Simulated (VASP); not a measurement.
# Ta2O5 (Pmmm) in VASP: single point with r2SCAN

Aim: the single point of Ta2O5 with r2SCAN.

All numbers are computed with VASP 6.6.1; they aren't measurements. Logs are shortened: lines on timing, memory, paths and dates and some standing lists are left out, and cuts for length are marked.

**1. The cell of the first run**

The structure is orthorhombic, space group Pmmm (No. 47). Conventional cell: a = 3.666 Å, b = 3.857 Å, c = 6.456 Å, α = 90.00°, β = 90.00°, γ = 90.00°. Ta (site symmetry mmm) has 6 O at 1.93 to 2.17 Å within 2.6 Å. Ta (site symmetry mmm) has 6 O at 1.83 to 2.07 Å within 2.4 Å. O (site symmetry mm2) has 3 Ta at 2.07 to 2.17 Å and 9 O at 2.32 to 2.90 Å within 3.0 Å. O (site symmetry mmm) has 2 Ta at 1.93 Å within 2.6 Å. O (site symmetry mmm) has 2 Ta at 1.83 Å within 2.4 Å. O (site symmetry mmm) has 2 Ta at 1.93 Å and 4 O at 2.66 Å within 2.7 Å.

**2. Single point, r2SCAN**

File POSCAR:

```
Ta2O5
1.0
    3.6656833867      0.0000000000      0.0000000000
    0.0000000000      3.8573895802      0.0000000000
    0.0000000000      0.0000000000      6.4560846377
Ta O
2 5
Direct
    0.5000000000      0.0000000000      0.5000000000
    0.0000000000      0.0000000000      0.0000000000
    0.0000000000      0.0000000000      0.3203453859
    0.0000000000      0.0000000000      0.6796546141
    0.5000000000      0.5000000000      0.5000000000
    0.5000000000      0.0000000000      0.0000000000
    0.0000000000      0.5000000000      0.0000000000
```

File INCAR.step1:

```
ALGO     = Normal         # electronic algorithm
EDIFF    = 1E-4           # SCF threshold, eV
ENCUT    = 520            # plane-wave cutoff, eV
GGA      = PE             # functional
ISMEAR   = 0              # smearing method
LASPH    = True           # aspherical terms in the spheres
LCHARG   = False          # write CHGCAR
LREAL    = False          # projectors in reciprocal space
LWAVE    = True           # write WAVECAR
NBANDS   = 35             # bands
NELM     = 100            # most SCF steps
PREC     = Accurate       # precision mode
SIGMA    = 0.02           # smearing width, eV
```

File INCAR.step2:

```
ALGO     = Normal         # electronic algorithm
EDIFF    = 1E-6           # SCF threshold, eV
ENCUT    = 520            # plane-wave cutoff, eV
ISIF     = 2              # what is computed and relaxed
ISMEAR   = 0              # smearing method
ISTART   = 1            
LASPH    = True           # aspherical terms in the spheres
LCHARG   = False          # write CHGCAR
LMIXTAU  = True         
LREAL    = False          # projectors in reciprocal space
LWAVE    = False          # write WAVECAR
METAGGA  = R2SCAN         # meta-GGA
NBANDS   = 35             # bands
NELM     = 100            # most SCF steps
PREC     = Accurate       # precision mode
SIGMA    = 0.02           # smearing width, eV
```

File KPOINTS:

```
k-points
0
Gamma
  8 8 4
```

Potentials or basis: VASP PAW PBE potentials, release 64 (Ta_pv, O).

Started as:

```
$ cat potpaw_PBE.64/Ta_pv/POTCAR potpaw_PBE.64/O/POTCAR > POTCAR
$ cp INCAR.step1 INCAR
$ mpirun -np 1 vasp_std > vasp.out
$ cp INCAR.step2 INCAR
$ mpirun -np 1 vasp_std > vasp.out
```

OUTCAR:

```text
EDIFF = 1E-6
   ENCUT = 520
   ISIF = 2
   ISMEAR = 0
   ISTART = 1
   LASPH = True
   LREAL = False
   METAGGA = R2SCAN
   NELM = 100
   PREC = Accurate

 ion  position               nearest neighbor table
   1  0.500  0.000  0.500-   5 1.93   5 1.93   3 2.17   4 2.17   3 2.17   4 2.17
   2  0.000  0.000  0.000-   6 1.83   6 1.83   7 1.93   7 1.93   3 2.07   4 2.07
   3  0.000  0.000  0.320-   2 2.07   1 2.17   1 2.17
   4  0.000  0.000  0.680-   2 2.07   1 2.17   1 2.17
   5  0.500  0.500  0.500-   1 1.93   1 1.93
   6  0.500  0.000  0.000-   2 1.83   2 1.83
   7  0.000  0.500  0.000-   2 1.93   2 1.93

  LATTYP: Found a simple orthorhombic cell.
 ALAT       =     3.6656833867
 B/A-ratio  =     1.0522975318
 C/A-ratio  =     1.7612226580

  Lattice vectors:

 A1 = (   3.6656833867,   0.0000000000,   0.0000000000)
 A2 = (   0.0000000000,   3.8573895802,   0.0000000000)
 A3 = (   0.0000000000,   0.0000000000,   6.4560846377)

Analysis of symmetry for initial positions (statically):
=====================================================================
 Subroutine PRICEL returns:
 Original cell was already a primitive cell.

 Routine SETGRP: Setting up the symmetry group for a
 simple orthorhombic supercell.

 Subroutine GETGRP returns: Found  8 space group operations
 (whereof  8 operations were pure point group operations)
 out of a pool of  8 trial point group operations.

The static configuration has the point symmetry D_2h.

Analysis of symmetry for dynamics (positions and initial velocities):
=====================================================================
 Subroutine PRICEL returns:
 Original cell was already a primitive cell.

 Routine SETGRP: Setting up the symmetry group for a
 simple orthorhombic supercell.

 Subroutine GETGRP returns: Found  8 space group operations
 (whereof  8 operations were pure point group operations)
 out of a pool of  8 trial point group operations.

The dynamic configuration has the point symmetry D_2h.

 Subroutine INISYM returns: Found  8 space group operations
 (whereof  8 operations are pure point group operations),
 and found     1 'primitive' translations

----------------------------------------------------------------------------------------

                                     Primitive cell

  volume of cell :      91.2888

  direct lattice vectors                    reciprocal lattice vectors
     3.665683387  0.000000000  0.000000000     0.272800429  0.000000000  0.000000000
     0.000000000  3.857389580  0.000000000     0.000000000  0.259242677  0.000000000
     0.000000000  0.000000000  6.456084638     0.000000000  0.000000000  0.154892641

  length of vectors
     3.665683387  3.857389580  6.456084638     0.272800429  0.259242677  0.154892641

  position of ions in fractional coordinates (direct lattice)
     0.500000000  0.000000000  0.500000000
     0.000000000  0.000000000  0.000000000
     0.000000000  0.000000000  0.320345386
     0.000000000  0.000000000  0.679654614
     0.500000000  0.500000000  0.500000000
     0.500000000  0.000000000  0.000000000
     0.000000000  0.500000000  0.000000000

  ion indices of the primitive-cell ions
   primitive index   ion index
                 1           1
                 2           2
                 3           3
                 4           4
                 5           5
                 6           6
                 7           7

----------------------------------------------------------------------------------------

 KPOINTS: k-points

Automatic generation of k-mesh.
 Grid dimensions read from file:
 generate k-points for:    8    8    4

 Generating k-lattice:

  Cartesian coordinates                     Fractional coordinates (reciprocal lattice)
     0.034100054  0.000000000  0.000000000     0.125000000  0.000000000  0.000000000
     0.000000000  0.032405335  0.000000000     0.000000000  0.125000000  0.000000000
     0.000000000  0.000000000  0.038723160     0.000000000  0.000000000  0.250000000

  Length of vectors
     0.034100054  0.032405335  0.038723160

  Shift w.r.t. Gamma in fractional coordinates (k-lattice)
     0.000000000  0.000000000  0.000000000

 Subroutine IBZKPT returns following result:
 ===========================================

 Found     75 irreducible k-points:

 Following reciprocal coordinates:
            Coordinates               Weight
  0.000000  0.000000  0.000000      1.000000
  0.125000  0.000000  0.000000      2.000000
  0.250000  0.000000  0.000000      2.000000
  0.375000  0.000000  0.000000      2.000000
  0.500000  0.000000  0.000000      1.000000
  0.000000  0.125000  0.000000      2.000000
[... 16 lines left out ...]
  0.250000  0.500000  0.000000      2.000000
  0.375000  0.500000  0.000000      2.000000
 [... further k-points ...]
   k-points           NKPTS =     75   k-points in BZ     NKDIM =     75   number of bands    NBANDS=     35
   number of dos      NEDOS =    301   number of ions     NIONS =      7
   total plane-waves  NPLWV =  40320
   dimension x,y,z NGX =    28 NGY =   30 NGZ =   48
   dimension x,y,z NGXF=    56 NGYF=   60 NGZF=   96
   ions per type =               2   5
   NGX,Y,Z   is equivalent  to a cutoff of  12.70, 12.93, 12.36 a.u.
   NGXF,Y,Z  is equivalent  to a cutoff of  25.40, 25.86, 24.72 a.u.
 SYSTEM =  unknown system
   PREC   = accura    normal or accurate (medium, high low for compatibility)
   ISTART =      1    job   : 0-new  1-cont  2-samecut
   ICHARG =      0    charge: 1-file 2-atom 10-const
   ISPIN  =      1    spin polarized calculation?
   LNONCOLLINEAR =      F non collinear calculations
   LSORBIT =      F    spin-orbit coupling
   LASPH  =      T    aspherical Exc in radial PAW
   ENCUT  =  520.0 eV  38.22 Ry    6.18 a.u.   6.82  7.17 12.00*2*pi/ulx,y,z
   NELM   =    100;   NELMIN=  2; NELMDL=  0     # of ELM steps
   EDIFF  = 0.1E-05   stopping-criterion for ELM
   LREAL  =      F    real-space projection
   EDIFFG = 0.1E-04   stopping-criterion for IOM
   NSW    =      0    number of steps for IOM
   IBRION =     -1    ionic relax: 0-MD 1-quasi-New 2-CG
   NFREE  =      0    steps in history (QN), initial steepest desc. (CG)
   ISIF   =      2    stress and relaxation
   ISYM   =      2    0-nonsym 1-usesym 2-fastsym
   POTIM  = 0.5000    time-step for ionic-motion
   TEBEG  =    0.0;   TEEND  =   0.0 temperature during run
   PSTRESS=    0.0 pullay stress
   NELECT =      52.0000    total number of electrons
   NUPDOWN=      -1.0000    fix difference up-down
   EMIN   =  10.00;   EMAX   =-10.00  energy-range for DOS
   EFERMI =   0.00;   METHOD = LEGACY
   ISMEAR =     0;   SIGMA  =   0.02  broadening in eV -4-tet -1-fermi 0-gaus
   EFERMI_NEDOS =   21; number of points for ismear=-14 and -15
   IALGO  =     38    algorithm
   IMIX   =      4    mixing-type and parameters
     AMIX     =   0.40;   BMIX     =  1.00
     AMIX_MAG =   1.60;   BMIX_MAG =  1.00
  volume/ion in A,a.u.               =      13.04        88.01
  Fermi-wavevector in a.u.,A,eV,Ry     =   1.357074  2.564497 25.057151  1.841649
  Thomas-Fermi vector in A             =   2.484023
   LORBIT       =      0    0 simple, 1 ext, 2 COOP (PROOUT), +10 PAW based schemes
   METAGGA = R2SCAN    functional components
   LHFCALC =     F    Hartree Fock is set to
   AEXX    =    0.0000 exact exchange contribution
   IVDW    =     0    specifies the selected vdW correction
   LEPSILON=     F    determine dielectric tensor
   LRPA    =     F    only Hartree local field effects (RPA)
 non-spin polarized calculation
 Gauss-broadening in eV      SIGMA  =   0.02
  energy-cutoff  :      520.00
  volume of cell :       91.29
 maximum number of plane-waves:      2494
 NGX is ok and might be reduce to    28
   NGX = 13   NGY = 15   NGZ = 25

 number of electron      52.0000009 magnetization

 Free energy of the ion-electron system (eV)
  ---------------------------------------------------
  ext. energy  EPLUGINS =         0.00000000
  ---------------------------------------------------
  free energy    TOTEN  =      -146.26526331 eV

  energy without entropy =     -146.26526331  energy(sigma->0) =     -146.26526331

 E-fermi :   2.2909     XC(G=0): -11.1157

 val. band max:        2.0694683843   @ k =   0.5000   0.5000   0.5000
 cond. band min:       2.6702166083   @ k =   0.5000   0.0000   0.0000
 fundamental gap:      0.6007482240
 Fermi energy:         2.2908925502

 k-point     1 :       0.0000    0.0000    0.0000
  band No.  band energies     occupation
      1     -35.9534      2.00000
      2     -35.6472      2.00000
      3     -35.5159      2.00000
      4     -33.5849      2.00000
      5     -33.4544      2.00000
      6     -33.2204      2.00000
[... 27 lines left out ...]
     34       8.5448      0.00000
     35       8.8817      0.00000

 k-point     2 :       0.1250    0.0000    0.0000
  band No.  band energies     occupation
      1     -35.9503      2.00000
      2     -35.6465      2.00000
      3     -35.5330      2.00000
      4     -33.6288      2.00000
      5     -33.4529      2.00000
      6     -33.2187      2.00000
[... 27 lines left out ...]
     34       8.3485      0.00000
     35       8.6403      0.00000

 k-point     3 :       0.2500    0.0000    0.0000
  band No.  band energies     occupation
      1     -35.9429      2.00000
      2     -35.6448      2.00000
      3     -35.5739      2.00000
      4     -33.7321      2.00000
      5     -33.4494      2.00000
      6     -33.2147      2.00000
[... 27 lines left out ...]
     34       7.6967      0.00000
     35       9.0117      0.00000

 k-point     4 :       0.3750    0.0000    0.0000
  band No.  band energies     occupation
      1     -35.9354      2.00000
      2     -35.6431      2.00000
      3     -35.6145      2.00000
      4     -33.8322      2.00000
      5     -33.4458      2.00000
      6     -33.2106      2.00000
[... 27 lines left out ...]
     34       8.2418      0.00000
     35       9.6557      0.00000

 k-point     5 :       0.5000    0.0000    0.0000
  band No.  band energies     occupation
      1     -35.9323      2.00000
      2     -35.6424      2.00000
      3     -35.6311      2.00000
      4     -33.8728      2.00000
      5     -33.4444      2.00000
      6     -33.2089      2.00000
[... 638 lines left out ...]
 k-point    22 :       0.1250    0.5000    0.0000
  band No.  band energies     occupation
      1     -35.9454      2.00000
      2     -35.7798      2.00000
      3     -35.5282      2.00000
      4     -33.6235      2.00000
      5     -33.4473      2.00000
      6     -33.3652      2.00000
[... 27 lines left out ...]
     34       8.3970      0.00000
     35      10.9480      0.00000

 k-point    23 :       0.2500    0.5000    0.0000
  band No.  band energies     occupation
      1     -35.9380      2.00000
      2     -35.7778      2.00000
      3     -35.5689      2.00000
      4     -33.7266      2.00000
      5     -33.4438      2.00000
      6     -33.3608      2.00000
[... 27 lines left out ...]
     34       9.0379      0.00000
     35      10.4826      0.00000

 k-point    24 :       0.3750    0.5000    0.0000
  band No.  band energies     occupation
      1     -35.9306      2.00000
      2     -35.7758      2.00000
      3     -35.6093      2.00000
      4     -33.8264      2.00000
      5     -33.4403      2.00000
      6     -33.3563      2.00000
[... 27 lines left out ...]
     34      10.0125      0.00000
     35      11.1382      0.00000

 [... further k-points ...]

------------------------ aborting loop because EDIFF is reached ----------------------------------------

  FORCE on cell =-STRESS in cart. coord.  units (eV):
  Direction    XX          YY          ZZ          XY          YZ          ZX
  --------------------------------------------------------------------------------------
  -------------------------------------------------------------------------------------
  Total        0.9253863      0.8679573      0.3565012      0.0000000      0.0000000      0.0000000
  in kB       16.2411207     15.2332044      6.2568231      0.0000000      0.0000000      0.0000000
  external PRESSURE =      12.5770494 kB  Pullay stress =       0.0000000 kB

 VOLUME and BASIS-vectors are now :
 -----------------------------------------------------------------------------
  energy-cutoff  :      520.00
  volume of cell :       91.29
      direct lattice vectors                 reciprocal lattice vectors
     3.665683387  0.000000000  0.000000000     0.272800429  0.000000000  0.000000000
     0.000000000  3.857389580  0.000000000     0.000000000  0.259242677  0.000000000
     0.000000000  0.000000000  6.456084638     0.000000000  0.000000000  0.154892641

 POSITION                                       TOTAL-FORCE (eV/Angst)
 -----------------------------------------------------------------------------------
      1.83284      0.00000      3.22804         0.000000      0.000000      0.000000
      0.00000      0.00000      0.00000         0.000000      0.000000      0.000000
      0.00000      0.00000      2.06818         0.000000     -0.000000      0.018911
      0.00000      0.00000      4.38791         0.000000     -0.000000     -0.018911
      1.83284      1.92869      3.22804         0.000000      0.000000      0.000000
      1.83284      0.00000      0.00000         0.000000      0.000000      0.000000
      0.00000      1.92869      0.00000         0.000000      0.000000      0.000000
 -----------------------------------------------------------------------------------
    total drift:                                0.000000      0.000000      0.000000

  FREE ENERGIE OF THE ION-ELECTRON SYSTEM (eV)
  ---------------------------------------------------
  free  energy   TOTEN  =      -146.2652633094 eV

  energy  without entropy=     -146.2652633094  energy(sigma->0) =     -146.26526331
```

Run time: 11 min. Hardware: 1 thread of Intel Xeon Platinum 8488C (Sapphire Rapids), shared host; peak memory 0.33 GiB.

Results:

```
Free energy            : -146.2653 eV
Pressure               : 1.3 GPa
Largest force          : 0.019 eV/Å
Band gap on the k mesh : 0.60 eV (least direct gap 0.88 eV)
```

Forces in eV/Å, atoms in the order of the input:
```
Ta   0.000  0.000  0.000
Ta   0.000  0.000  0.000
O    0.000  0.000  0.019
O    0.000  0.000 -0.019
O    0.000  0.000  0.000
O    0.000  0.000  0.000
O    0.000  0.000  0.000
```

Caveat: the PAW data sets were made with another functional, which shifts forces and pressure a little; spin-orbit coupling is left out, which moves the levels of the heavy elements. A k mesh can miss the band edges.
